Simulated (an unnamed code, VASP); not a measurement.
**BAs in two plane-wave programs**

Aim: how closely do two programs agree when they are given the same cell, functional and k mesh? The cell is taken from a series of runs on this material, whose earlier steps may have relaxed, scaled, displaced or heated it; both programs get it as it stands.

Method: plane waves, with VASP 6.6.1 beside it; PBE, in the unnamed code.

## (1) The structure

It takes space group I-4m2 (No. 119, tetragonal). Conventional cell: a = 3.378 Å, b = 3.378 Å, c = 5.002 Å, α = 90.00°, β = 90.00°, γ = 90.00°. Nearest to B lie 4 As at 2.10 Å. As has 4 B at 2.10 Å nearest. Farther neighbours are not listed.

Structure file:

```cif
data_structure
_symmetry_space_group_name_H-M 'I-4m2'
_symmetry_Int_Tables_number 119
_cell_length_a 3.3783
_cell_length_b 3.3783
_cell_length_c 5.0017
_cell_angle_alpha 90.000
_cell_angle_beta 90.000
_cell_angle_gamma 90.000
_cell_volume 57.08
loop_
_atom_site_label
_atom_site_type_symbol
_atom_site_symmetry_multiplicity
_atom_site_Wyckoff_symbol
_atom_site_fract_x
_atom_site_fract_y
_atom_site_fract_z
_atom_site_occupancy
B1 B 2 a 0.00000 0.00000 0.00000 1
As1 As 2 c 0.00000 0.50000 0.25000 1
```

## (2) the unnamed code: zone-centre phonons, PBE

The unnamed code runs on its PAW soft_1 files.

Second derivatives magnify differences that forces hide, and they need a tight electronic threshold.

Input file input.yaml:

```yaml
crystal:
  lattice:
    - [0.0, 2.3888106975, 2.5008505718]
    - [2.3888106975, 0.0, 2.5008505718]
    - [2.3888106975, 2.3888106975, 0.0]
  atoms:
    - { symbol: B, position: [0.0, 0.0, 0.0] }
    - { symbol: As, position: [0.75, 0.75, 0.75] }
kpoints:
  mp_grid: { grid: [12, 12, 12] }
hamiltonian:
  xc: pbe
  pseudopotentials: { kind: paw, paw: { folder: soft_1 } }
scf:
  occupations: { method: fixed }
output:
  eigenvalues: true
phonons:
  method: dfpt
  dielectric: true
  rigid_motions: translations
```

Command:

```console
dft run input.yaml --threads 4 --pin off --max-ram 10240MiB --backend cpu --events-out ev --progress --plain --runs-dir out
```

Numbers of over 12 decimals in the logs are rounded to 6 here.

The program printed:

```text
Engine: dft, aarch64-unknown-linux-gnu
Pseudopotentials: kind: paw
Pseudopotential: B, paw, valence charge 3, recommended cutoff 420 eV (normal), soft_1/B.paw
Pseudopotential: As, paw, valence charge 15, recommended cutoff 420 eV (normal), soft_1/As.paw
Functional definition: PBE
  parameter kappa = 0.804
  parameter beta = 0.066725
  exchange = pbe_x(kappa = kappa, mu = beta*pi^2/3)
  correlation = pbe_c(beta = beta)
Crystal: 2 atoms, lattice volume = 28.542 Å³
Basis set: ecut = 420 eV, 549 PW (Γ), exchange–correlation on 48×48×48 points (8 copies of the dense FFT grid, shifted against one another)
Bands: 13, of which v1, the nominal top of the filled ones, is band 9 counted from 1 (8 counted from 0)
Symmetry: 8 space group operations
k-points: 868 of 1728 (irreducible under 1 space group operation, time reversal used)
Non-local potential: B, projectors of the file, l = 0: 2, l = 1: 2, l = 2: 1
Non-local potential: As, projectors of the file, l = 0: 2, l = 1: 2, l = 2: 3, l = 3: 1
PAW form: soft (Blöchl's): semilocal exchange-correlation on the pseudo side does not see the compensation charge
PAW one-centre angular grid: B, 110 points (default); XC on 64 Gauss nodes
PAW one-centre angular grid: As, 590 points (default); XC on 64 Gauss nodes
Initial density: superposition of atomic densities (chi_scale 0.1, normalization cell, long waves kept (reshape's long-wave potential 0.00 eV rms))
Initial wavefunctions: pseudopotential atomic-orbital guess
Functional: x = pbe(κ = 0.804, μ = 0.219515), c = pbe(β = 0.066725)
SCF iter   1: F=—  HF=-5012.633573 eV  |F-HF|=—  |Δ(HF+E_count)|=         —  Δρ=7.20e-2  dr2=1.94e0  ethr=3.10e-3  ⟨swp⟩=4.4  Hψ=57563  notcnv=0  defer=932
preconditioner: auto → none  [insulator: Δε(μ)=1.383 eV  Ē_g=12.048 eV  n_scr=10 (ndim 8)  ℏωp=19.7 eV  f_vac=0.000  ε∞_Penn≈3.7]
SCF iter   2: F=—  HF=-5012.111483 eV  |F-HF|=—  |Δ(HF+E_count)|=   5.22e-1  Δρ=2.51e-2  dr2=1.62e-1  ethr=3.10e-3  ⟨swp⟩=2.5  Hψ=24549  notcnv=0  defer=1319
SCF iter   3: F=—  HF=-5012.079430 eV  |F-HF|=—  |Δ(HF+E_count)|=   3.21e-2  Δρ=1.10e-2  dr2=2.37e-2  ethr=9.01e-4  ⟨swp⟩=2.3  Hψ=17217  notcnv=0  defer=1671
SCF iter   4: F=—  HF=-5012.078961 eV  |F-HF|=—  |Δ(HF+E_count)|=   4.69e-4  Δρ=4.00e-3  dr2=3.51e-3  ethr=1.31e-4  ⟨swp⟩=2.9  Hψ=18558  notcnv=0  defer=1723
SCF iter   5: F=—  HF=-5012.078385 eV  |F-HF|=—  |Δ(HF+E_count)|=   5.76e-4  Δρ=8.03e-4  dr2=1.22e-4  ethr=1.95e-5  ⟨swp⟩=3.0  Hψ=20817  notcnv=0  defer=1731
SCF iter   6: F=—  HF=-5012.078410 eV  |F-HF|=—  |Δ(HF+E_count)|=   2.50e-5  Δρ=9.70e-5  dr2=1.60e-6  ethr=6.77e-7  ⟨swp⟩=2.9  Hψ=19892  notcnv=0  defer=1475
SCF iter   7: F=—  HF=-5012.078412 eV  |F-HF|=—  |Δ(HF+E_count)|=   1.73e-6  Δρ=7.70e-6  dr2=1.06e-8  ethr=8.88e-9  ⟨swp⟩=2.0  Hψ=14776  notcnv=0
SCF iter   8: F=—  HF=-5012.078412 eV  |F-HF|=—  |Δ(HF+E_count)|=   2.05e-8  Δρ=5.55e-7  dr2=7.39e-11  ethr=1.00e-12  ⟨swp⟩=6.9  Hψ=75592  notcnv=0
SCF iter   9: F=-5012.078412 eV  HF=-5012.078412 eV  |F-HF|=0.00e0  |Δ(HF+E_count)|=  6.00e-11  Δρ=4.29e-8  dr2=4.76e-13  ethr=1.00e-12  ⟨swp⟩=6.0  Hψ=47509  notcnv=0
SCF 1 converged in 9 iterations: F = -5012.078412 eV  dr2 = 4.76e-13
  greatest PAW one-centre occupation: 0.999 electrons in one spin orbital (limit 2), on the As atom at site 1 (counted from 0), in its partial waves of l = 2
NSCF: frozen V_eff on 3 k-points
DFPT response loops at Γ: preconditioner auto → none (the input reference at scf.mixing.eps_inf says where Resta's filter doesn't serve); β = 0.50; Broyden in place of MSR1
── the response to a field inside a basis, on 12×12×12 k-points: an SCF that follows is theirs, and a resumed run solves both again ──
Bands: 10, of which v1, the nominal top of the filled ones, is band 9 counted from 1 (8 counted from 0)
k-points: 468 of 1728 (irreducible under 2 space group operations, time reversal used)
Initial density: handed on by an earlier stage of this run
Initial wavefunctions: pseudopotential atomic-orbital guess (no wavefunctions were taken with the density)
Eigensolver: Dense (468 Hₖ)
SCF iter   1: F=—  HF=-5012.077944 eV  |F-HF|=—  |Δ(HF+E_count)|=         —  Δρ=1.11e-4  dr2=8.82e-7  ethr=1.00e-1
preconditioner: auto → none  [insulator: Δε(μ)=1.042 eV  Ē_g=9.401 eV  n_scr=10 (ndim 8)  ℏωp=19.7 eV  f_vac=0.002  ε∞_Penn≈5.4]
SCF iter   2: F=—  HF=-5012.077945 eV  |F-HF|=—  |Δ(HF+E_count)|=   1.03e-6  Δρ=6.05e-5  dr2=2.95e-7  ethr=4.90e-9
SCF iter   3: F=-5012.077945 eV  HF=-5012.077945 eV  |F-HF|=2.01e-8  |Δ(HF+E_count)|=   4.46e-7  Δρ=1.21e-5  dr2=2.57e-8  ethr=1.64e-9
SCF 1 converged in 3 iterations: F = -5012.077945 eV  dr2 = 2.57e-8
DFPT response loops at Γ: mixed as the last ones told, above
SCF converged after 9 iterations
Free energy (F): -5012.078412 eV
Harris-Foulkes:  -5012.078412 eV  (|F-HF|=0.00e0)
Internal energy: -5012.078412 eV  (E = F + TS)
E sigma→0 (E₀):  -5012.078412 eV
Fermi energy:    10.149763 eV
--- Per-component energies (eV) ---
  E_band       = -228.576662
  E_kinetic    = 144.884526
  E_local      = -1994.971217  (includes V_loc(G=0)·N_el)
  E_nonlocal   = -384.211938
  E_hartree    = 1116.820308
  E_xc         = -102.612880
  E_vxc        = -111.666804  (∫ρ·V_xc dr)
  E_paw        = -2092.410521  (= ΣΔE_a)
  E_vpaw       = -116.251825  (= ΣTr[D̂ρ^β])
  E_aug_tail   = -0.000004  (compensation charges beyond the density's cutoff)
  E_ewald      = -1699.576686
  E_smearing   = -0.000000  (= −TS)
  E_closure    = 0.000000  (closes the sum)
  Σ components = -5012.078412   (vs F -5012.078412, Δ=0.00e0)
--- Band table (eV; the first three rows and the last of 868) ---
  k-point 0: bands = [... 5 lower, -4.9893, 9.6949, 10.1498, 10.1498, 13.1363, 13.1363, 13.4275, 14.0610]
  k-point 1: bands = [... 5 lower, -4.8799, 8.9328, 9.6766, 9.9508, 13.2066, 13.4173, 13.6601, 14.7981]
  k-point 2: bands = [... 5 lower, -4.5557, 7.1089, 9.1780, 9.5336, 13.0206, 14.0232, 14.1660, 16.2358]
  k-point 867: bands = [... 5 lower, -2.2831, 1.5529, 7.9908, 8.5270, 12.3143, 14.6769, 14.9096, 18.8007]
--- Phonons (Γ-DFPT): 4 representative perturbations + reference, on 868 of 1728 k-points (Σ response iterations 12) ---
  k mesh reduced under 1 symmetry operation, with k and −k counted as one. Each operation leaves every solved perturbation unchanged. A smaller set is not considered because the run solves the response to a homogeneous field
  ASR residual: 3.409e-5 → 0.000e0 eV/Å²; symmetrization residual: 1.717e-6 eV/Å²
  ASR residual per site (eV/Å²): 3.41e-5 1.55e-5
  Γ frequencies (cm⁻¹): 0.00 0.00 0.00 653.93 659.80 659.80
  ε∞ (high-frequency dielectric tensor):
        9.768950     0.000000     0.000000
        0.000000     9.768950     0.000000
        0.000000     0.000000    10.603154
  ε⁰ (static dielectric tensor: ions relaxed, cell fixed):
        9.831256     0.000000    -0.000000
        0.000000     9.831256     0.000000
       -0.000000     0.000000    10.642092
  ε⁰ − ε∞ (ionic part):
        0.062307    -0.000000    -0.000000
       -0.000000     0.062307     0.000000
       -0.000000     0.000000     0.038937
  softest optical mode at Γ: 653.93 cm⁻¹; the repairs (sum rule, projections) moved no ω² at Γ by more than (1.06 cm⁻¹)²
  Born effective charges Z* (e; rows j = field, columns β = displacement):
    site 0:
        -0.38553    0.00000    0.00000
         0.00000   -0.38553   -0.00000
         0.00000   -0.00000   -0.30206
    site 1:
         0.38553   -0.00000   -0.00000
         0.00000    0.38553    0.00000
        -0.00000    0.00000    0.30206
  Z* charge neutrality: 4.016e-4 e pre-enforcement
  solved inside a basis spanned on kpoints, on 12×12×12 k-points, its susceptibility summed on 16×16×16: ε∞ is read to err by 3.0e-2, Z* by 1.6e-2 e (field_mesh: kpoints solves on kpoints); Z* is corrected for what the basis lacks
  optical modes at Γ without the LO–TO term, one row a degenerate level:
      ω (cm⁻¹)  modes    IR ((D/Å)²/amu)
        653.93      1             0.2228
        659.80      2             0.7260
  optical modes at Γ + LO–TO along q̂ = [1.0000, 0.0000, 0.0000]:
      ω (cm⁻¹)  modes    IR ((D/Å)²/amu)
        653.93      1             0.2228
        659.80      1             0.3630
        661.90      1             0.3630
  optical modes at Γ + LO–TO along q̂ = [0.0000, 1.0000, 0.0000]:
      ω (cm⁻¹)  modes    IR ((D/Å)²/amu)
        653.93      1             0.2228
        659.80      1             0.3630
        661.90      1             0.3630
  optical modes at Γ + LO–TO along q̂ = [0.0000, 0.0000, 1.0000]:
      ω (cm⁻¹)  modes    IR ((D/Å)²/amu)
        655.13      1             0.2228
        659.80      2             0.7260
```

Elapsed: 69 s, on 4 threads of Arm Neoverse V2, shared host; peak memory 1.4 GiB.

In the SCF lines HF is the Harris–Foulkes energy and dr2 the Hartree energy of the density residual, in eV; the loop may stop once dr2 is under the threshold and the program's other checks hold. Hψ counts applications of the Hamiltonian.

(Part 1 of 2 ends here.)

[Lines on the potential files, build, host, timing and source positions are cut from VASP's logs without a mark.]

[Logs are printed without paths, hosts, clocks, repeated set-up lines and the standing remarks that a program may print on its own settings, such as how far it seeks lower states.]

[Hosts, paths, dates, database ids (printed as entryN), source tags and the programs' standing remarks are cut or masked in the printed files.]

[VASP runs that did not converge can be left out without a line of their own.]
